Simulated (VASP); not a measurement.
# Cu (Copper): heat capacity and expansion from phonons, part 4 of 6

Wanted: volume, bulk modulus and heat capacity of Cu (Copper) against temperature. The start is a cell from a database of measured crystal structures.

VASP 6.6.1; PBEsol; plane waves and PAW (Cu).

So far. Step 6 (Static energy at fixed volume, volume scale 1.02): Little changed from the start: no atom moved by 0.005 Å and no cell edge by 0.1 %.

## Step 8: Static energy at fixed volume, volume scale 1.04

System of this step: Cu (Copper). Symmetry: Fm-3m, No. 225, cubic system. Conventional cell: a = 3.611 Å, b = 3.611 Å, c = 3.611 Å, α = 90.00°, β = 90.00°, γ = 90.00°. Nearest to Cu lie 12 Cu at 2.55 Å.

INCAR

```
SYSTEM = Cu
PREC = Accurate
ENCUT = 400
EDIFF = 1E-08
NELM = 100
ISMEAR = 1
SIGMA = 0.15
LREAL = .FALSE.
ALGO = Normal
GGA = PS
NBANDS = 11
LASPH = .TRUE.
LORBIT = 11
LWAVE = .FALSE.
LCHARG = .FALSE.
KPAR = 12
IBRION = 2
NSW = 30
ISIF = 4
EDIFFG = -0.002
```

POSCAR

```
Cu
1.0
    0.0000000000      1.8054629576      1.8054629576
    1.8054629576      0.0000000000      1.8054629576
    1.8054629576      1.8054629576      0.0000000000
Cu
1
Direct
    0.0000000000      0.0000000000      0.0000000000
```

KPOINTS

```
Automatic mesh
0
Gamma
16 16 16
0 0 0
```

The projector-augmented-wave data sets are Cu (PBE family, release 64).

Run with:

```bash
> mpirun -np 12 vasp_std
```

Log:

```text
[... set-up lines as in an earlier step ...]
 entering main loop
       N       E                     dE             d eps       ncg     rms          rms(c)
DAV:   1     0.350624209443E+02    0.35062E+02   -0.46274E+03  3445   0.137E+03
DAV:   2    -0.454125018207E+01   -0.39604E+02   -0.36672E+02  3279   0.183E+02
DAV:   3    -0.537731937728E+01   -0.83607E+00   -0.83368E+00  3654   0.337E+01
DAV:   4    -0.538256866588E+01   -0.52493E-02   -0.52487E-02  3535   0.229E+00
[...]
DAV:  12    -0.430253675755E+01    0.24767E-07   -0.18936E-08  2465   0.252E-03    0.790E-05
DAV:  13    -0.430253678425E+01   -0.26706E-07   -0.14544E-09  2033   0.452E-04    0.764E-06
DAV:  14    -0.430253678589E+01   -0.16396E-08   -0.18509E-10  1793   0.180E-04
   1 F= -.43025368E+01 E0= -.43025313E+01  d E =-.430254E+01
[...]
reached required accuracy - stopping structural energy minimisation
```

The job ended after 2.4 s (12 MPI ranks of Intel Xeon 6975P-C (Granite Rapids), shared host; peak memory 1.4 GiB; 21 s of CPU time).

From OUTCAR (step 8):

```text
  Total       -0.4433106     -0.4433106     -0.4433106     -0.0000000     -0.0000000     -0.0000000
  in kB      -60.3424495    -60.3424495    -60.3424495     -0.0000000     -0.0000000     -0.0000000
  external PRESSURE =     -60.3424495 kB  Pullay stress =       0.0000000 kB

  FREE ENERGIE OF THE ION-ELECTRON SYSTEM (eV)
  ---------------------------------------------------
  free  energy   TOTEN  =        -4.3025367859 eV

  energy  without entropy=       -4.3025202202  energy(sigma->0) =       -4.30253126

[... 3 parts as in an earlier step ...]

[... 2 further parts left out ...]
[key lines of the parts left out:]
E-fermi :   7.3885
```

Little changed from the start: no atom moved by 0.005 Å and no cell edge by 0.1 %.

## Step 9: Force constants in the supercell, volume scale 1.04

System of this step: Cu (Copper). The cell holds 64 atoms: 64 Cu. Cell: a = 10.213 Å, b = 10.213 Å, c = 10.213 Å, α = 60.0°, β = 60.0°, γ = 60.0°. It derives from Cu (Copper), repeated 4×4×4.

INCAR

```
SYSTEM = Cu
PREC = Accurate
ENCUT = 400
EDIFF = 1E-07
NELM = 100
ISMEAR = 1
SIGMA = 0.15
LREAL = Auto
ALGO = Normal
GGA = PS
LASPH = .TRUE.
LWAVE = .FALSE.
LCHARG = .FALSE.
KPAR = 12
IBRION = 6
NSW = 1
NFREE = 2
POTIM = 0.015
ISIF = 0
ADDGRID = .TRUE.
```

POSCAR

```
Cu
1.0
    0.0000000000      7.2218518304      7.2218518304
    7.2218518304      0.0000000000      7.2218518304
    7.2218518304      7.2218518304      0.0000000000
Cu
64
Direct
    0.0000000000      0.0000000000      0.0000000000
    0.0000000000      0.0000000000      0.2500000000
    0.0000000000      0.0000000000      0.5000000000
    0.0000000000      0.0000000000      0.7500000000
    0.0000000000      0.2500000000      0.0000000000
    0.0000000000      0.2500000000      0.2500000000
    0.0000000000      0.2500000000      0.5000000000
    0.0000000000      0.2500000000      0.7500000000
    0.0000000000      0.5000000000      0.0000000000
    0.0000000000      0.5000000000      0.2500000000
    0.0000000000      0.5000000000      0.5000000000
    0.0000000000      0.5000000000      0.7500000000
    0.0000000000      0.7500000000      0.0000000000
    0.0000000000      0.7500000000      0.2500000000
    0.0000000000      0.7500000000      0.5000000000
    0.0000000000      0.7500000000      0.7500000000
    0.2500000000      0.0000000000      0.0000000000
    0.2500000000      0.0000000000      0.2500000000
    0.2500000000      0.0000000000      0.5000000000
    0.2500000000      0.0000000000      0.7500000000
    0.2500000000      0.2500000000      0.0000000000
    0.2500000000      0.2500000000      0.2500000000
    0.2500000000      0.2500000000      0.5000000000
    0.2500000000      0.2500000000      0.7500000000
    0.2500000000      0.5000000000      0.0000000000
    0.2500000000      0.5000000000      0.2500000000
    0.2500000000      0.5000000000      0.5000000000
    0.2500000000      0.5000000000      0.7500000000
    0.2500000000      0.7500000000      0.0000000000
    0.2500000000      0.7500000000      0.2500000000
    0.2500000000      0.7500000000      0.5000000000
    0.2500000000      0.7500000000      0.7500000000
    0.5000000000      0.0000000000      0.0000000000
    0.5000000000      0.0000000000      0.2500000000
    0.5000000000      0.0000000000      0.5000000000
    0.5000000000      0.0000000000      0.7500000000
    0.5000000000      0.2500000000      0.0000000000
    0.5000000000      0.2500000000      0.2500000000
    0.5000000000      0.2500000000      0.5000000000
    0.5000000000      0.2500000000      0.7500000000
    0.5000000000      0.5000000000      0.0000000000
    0.5000000000      0.5000000000      0.2500000000
    0.5000000000      0.5000000000      0.5000000000
    0.5000000000      0.5000000000      0.7500000000
    0.5000000000      0.7500000000      0.0000000000
    0.5000000000      0.7500000000      0.2500000000
    0.5000000000      0.7500000000      0.5000000000
    0.5000000000      0.7500000000      0.7500000000
    0.7500000000      0.0000000000      0.0000000000
    0.7500000000      0.0000000000      0.2500000000
    0.7500000000      0.0000000000      0.5000000000
    0.7500000000      0.0000000000      0.7500000000
    0.7500000000      0.2500000000      0.0000000000
    0.7500000000      0.2500000000      0.2500000000
    0.7500000000      0.2500000000      0.5000000000
    0.7500000000      0.2500000000      0.7500000000
    0.7500000000      0.5000000000      0.0000000000
    0.7500000000      0.5000000000      0.2500000000
    0.7500000000      0.5000000000      0.5000000000
    0.7500000000      0.5000000000      0.7500000000
    0.7500000000      0.7500000000      0.0000000000
    0.7500000000      0.7500000000      0.2500000000
    0.7500000000      0.7500000000      0.5000000000
    0.7500000000      0.7500000000      0.7500000000
```

KPOINTS

```
Automatic mesh
0
Gamma
4 4 4
0 0 0
```

Run with:

```bash
> mpirun -np 12 vasp_std
```

Log:

```text
[... set-up lines as in an earlier step ...]
 entering main loop
       N       E                     dE             d eps       ncg     rms          rms(c)
DAV:   1     0.743286291627E+04    0.74329E+04   -0.22588E+05  6752   0.247E+03
DAV:   2     0.117413422362E+04   -0.62587E+04   -0.60558E+04  6752   0.591E+02
DAV:   3    -0.211612734567E+03   -0.13857E+04   -0.12892E+04  6752   0.287E+02
DAV:   4    -0.341019761824E+03   -0.12941E+03   -0.11987E+03  7104   0.117E+02
[...]
DAV:  15    -0.275399231124E+03    0.16036E-06   -0.26115E-08  3688   0.529E-04    0.321E-04
DAV:  16    -0.275399231021E+03    0.10338E-06   -0.10556E-08  3656   0.298E-04    0.144E-05
DAV:  17    -0.275399231021E+03   -0.26193E-09   -0.36541E-09  3640   0.233E-04
   1 F= -.27539923E+03 E0= -.27539888E+03  d E =-.106282E-02
 Found     1 degrees of freedom:
 Finite differences POTIM= 0.01500 DOF=   1
[...]
N       E                     dE             d eps       ncg     rms          rms(c)
DAV:   1    -0.275396586890E+03    0.26441E-02   -0.12736E+00 11222   0.180E+00    0.711E-02
[...]
DAV:   8    -0.275398498910E+03    0.98778E-07   -0.25059E-06 11880   0.133E-02    0.320E-03
DAV:   9    -0.275398498811E+03    0.98124E-07   -0.99332E-07 14640   0.772E-03
   2 F= -.27539850E+03 E0= -.27539814E+03  d E =-.106362E-02
 Finite differences progress:
  Degree of freedom:   1/  1
  Displacement:        1/  2
  Total:               1/  2
[...]
N       E                     dE             d eps       ncg     rms          rms(c)
DAV:   1    -0.275391407506E+03    0.70914E-02   -0.44379E+00 11212   0.330E+00    0.148E-01
DAV:   2    -0.275399088051E+03   -0.76805E-02   -0.80659E-02 16672   0.101E+00    0.198E-01
DAV:   3    -0.275398904052E+03    0.18400E-03   -0.32685E-03 11664   0.540E-01    0.126E-01
DAV:   4    -0.275398748528E+03    0.15552E-03   -0.56284E-04 12024   0.146E-01    0.101E-01
[...]
DAV:   9    -0.275398498877E+03    0.64219E-06   -0.47871E-06 19056   0.164E-02    0.230E-03
DAV:  10    -0.275398498773E+03    0.10370E-06   -0.56819E-07 11592   0.778E-03    0.121E-03
DAV:  11    -0.275398498760E+03    0.13286E-07   -0.35744E-07  9662   0.668E-03
   3 F= -.27539850E+03 E0= -.27539814E+03  d E =-.106326E-02
 Finite differences progress:
  Degree of freedom:   1/  1
  Displacement:        2/  2
  Total:               2/  2
```

The job ended after 29 min (12 MPI ranks; peak memory 39 GiB; 5.8 h of CPU time).

Parts of OUTCAR (step 9):

```text
 POSITION                                       TOTAL-FORCE (eV/Angst)
 -----------------------------------------------------------------------------------
     -0.01500      0.00000      0.00000         0.096442      0.000000     -0.000000
      1.80546      1.80546      0.00000        -0.011653     -0.012794     -0.000000
      3.61093      3.61093      0.00000        -0.000024     -0.000176     -0.000000
      5.41639      5.41639      0.00000        -0.012267     -0.013625     -0.000000
      1.80546      0.00000      1.80546        -0.011653      0.000000     -0.012794
      3.61093      1.80546      1.80546        -0.000517     -0.000278     -0.000278
      5.41639      3.61093      1.80546        -0.000184     -0.000306      0.000169
      7.22185      5.41639      1.80546         0.001232      0.000025     -0.000025
      3.61093      0.00000      3.61093        -0.000024      0.000000     -0.000176
      5.41639      1.80546      3.61093        -0.000184      0.000169     -0.000306
      7.22185      3.61093      3.61093         0.000041      0.000000     -0.000000
      9.02731      5.41639      3.61093        -0.000171      0.000163     -0.000264
      5.41639      0.00000      5.41639        -0.012267      0.000000     -0.013625
      7.22185      1.80546      5.41639         0.001232     -0.000025      0.000025
[...]
-----------------------------------------------------------------------------------
    total drift:                               -0.000686      0.000000      0.000000

  FREE ENERGIE OF THE ION-ELECTRON SYSTEM (eV)
  ---------------------------------------------------
  free  energy   TOTEN  =      -275.3984987596 eV

  energy  without entropy=     -275.3974355000  energy(sigma->0) =     -275.39814434

[... 1 part as in an earlier step ...]

[... 2 further parts left out ...]
[key lines of the parts left out:]
E-fermi :   7.3884
```

Table of vibrational free energy by temperature:

```tsv
temperature (K)	vibrational free energy (meV/atom)
0	29.7
40	29.5
80	27.9
120	23.5
160	16.6
200	7.60
240	-3.30
280	-15.8
320	-29.7
360	-44.8
400	-61.0
440	-78.3
480	-96.4
520	-115
560	-135
600	-156
640	-177
680	-199
720	-221
760	-244
800	-268
840	-292
880	-316
920	-341
960	-367
1000	-393
1040	-419
1080	-446
1120	-473
1160	-500
1200	-528
1240	-556
```

## Step 10: Static energy at fixed volume, volume scale 0.98

System of this step: Cu (Copper). The structure is cubic, space group Fm-3m (No. 225). The conventional cell has a = 3.540 Å, b = 3.540 Å, c = 3.540 Å, α = 90.00°, β = 90.00°, γ = 90.00°. Cu has 12 Cu at 2.50 Å nearest.

INCAR

```
SYSTEM = Cu
PREC = Accurate
ENCUT = 400
EDIFF = 1E-08
NELM = 100
ISMEAR = 1
SIGMA = 0.15
LREAL = .FALSE.
ALGO = Normal
GGA = PS
NBANDS = 11
LASPH = .TRUE.
LORBIT = 11
LWAVE = .FALSE.
LCHARG = .FALSE.
KPAR = 12
IBRION = 2
NSW = 30
ISIF = 4
EDIFFG = -0.002
```

POSCAR

```
Cu
1.0
    0.0000000000      1.7700525550      1.7700525550
    1.7700525550      0.0000000000      1.7700525550
    1.7700525550      1.7700525550      0.0000000000
Cu
1
Direct
    0.0000000000      0.0000000000      0.0000000000
```

KPOINTS

```
Automatic mesh
0
Gamma
16 16 16
0 0 0
```

Run with:

```bash
> mpirun -np 12 vasp_std
```

Log:

```text
[... set-up lines as in an earlier step ...]
 entering main loop
       N       E                     dE             d eps       ncg     rms          rms(c)
DAV:   1     0.356875506440E+02    0.35688E+02   -0.46832E+03  3444   0.140E+03
DAV:   2    -0.454452197701E+01   -0.40232E+02   -0.37321E+02  3247   0.189E+02
DAV:   3    -0.540187910967E+01   -0.85736E+00   -0.84384E+00  3638   0.336E+01
DAV:   4    -0.540722860513E+01   -0.53495E-02   -0.53489E-02  3558   0.228E+00
[...]
DAV:  10    -0.430524530799E+01   -0.71964E-05   -0.36743E-05  4542   0.104E-01    0.597E-03
DAV:  11    -0.430524610246E+01   -0.79448E-06   -0.68508E-07  3846   0.165E-02    0.294E-04
DAV:  12    -0.430524611127E+01   -0.88057E-08   -0.78098E-09  2379   0.139E-03
   1 F= -.43052461E+01 E0= -.43052614E+01  d E =-.430525E+01
[...]
reached required accuracy - stopping structural energy minimisation
```

Elapsed: 1.6 s, on 12 MPI ranks; peak memory 1.3 GiB.

OUTCAR, selected parts (step 10):

```text
  Total        0.2433470      0.2433470      0.2433470      0.0000000     -0.0000000      0.0000000
  in kB       35.1518387     35.1518387     35.1518387      0.0000000     -0.0000000      0.0000000
  external PRESSURE =      35.1518387 kB  Pullay stress =       0.0000000 kB

 POSITION                                       TOTAL-FORCE (eV/Angst)
 -----------------------------------------------------------------------------------
      0.00000      0.00000      0.00000         0.000000      0.000000      0.000000
 -----------------------------------------------------------------------------------
    total drift:                                0.000000      0.000000      0.000000

  FREE ENERGIE OF THE ION-ELECTRON SYSTEM (eV)
  ---------------------------------------------------
  free  energy   TOTEN  =        -4.3052461113 eV

  energy  without entropy=       -4.3052919392  energy(sigma->0) =       -4.30526139

[... 2 parts as in an earlier step ...]

[... 2 further parts left out ...]
[key lines of the parts left out:]
E-fermi :   8.1658
```

Little changed from the start: no atom moved by 0.005 Å and no cell edge by 0.1 %.

(Part 4 of 6 ends here.)

[Lines on the potential files, build, host, timing and source positions are cut from VASP's logs without a mark.]

[Logs are printed without paths, hosts, clocks, repeated set-up lines and the standing remarks that a program may print on its own settings, such as how far it seeks lower states.]

[Hosts, paths, dates, database ids (printed as entryN), source tags and the programs' standing remarks are cut or masked in the printed files.]

[In band tables of VASP the shares of atoms and orbitals are scaled to a sum of 1 inside the atoms' spheres.]
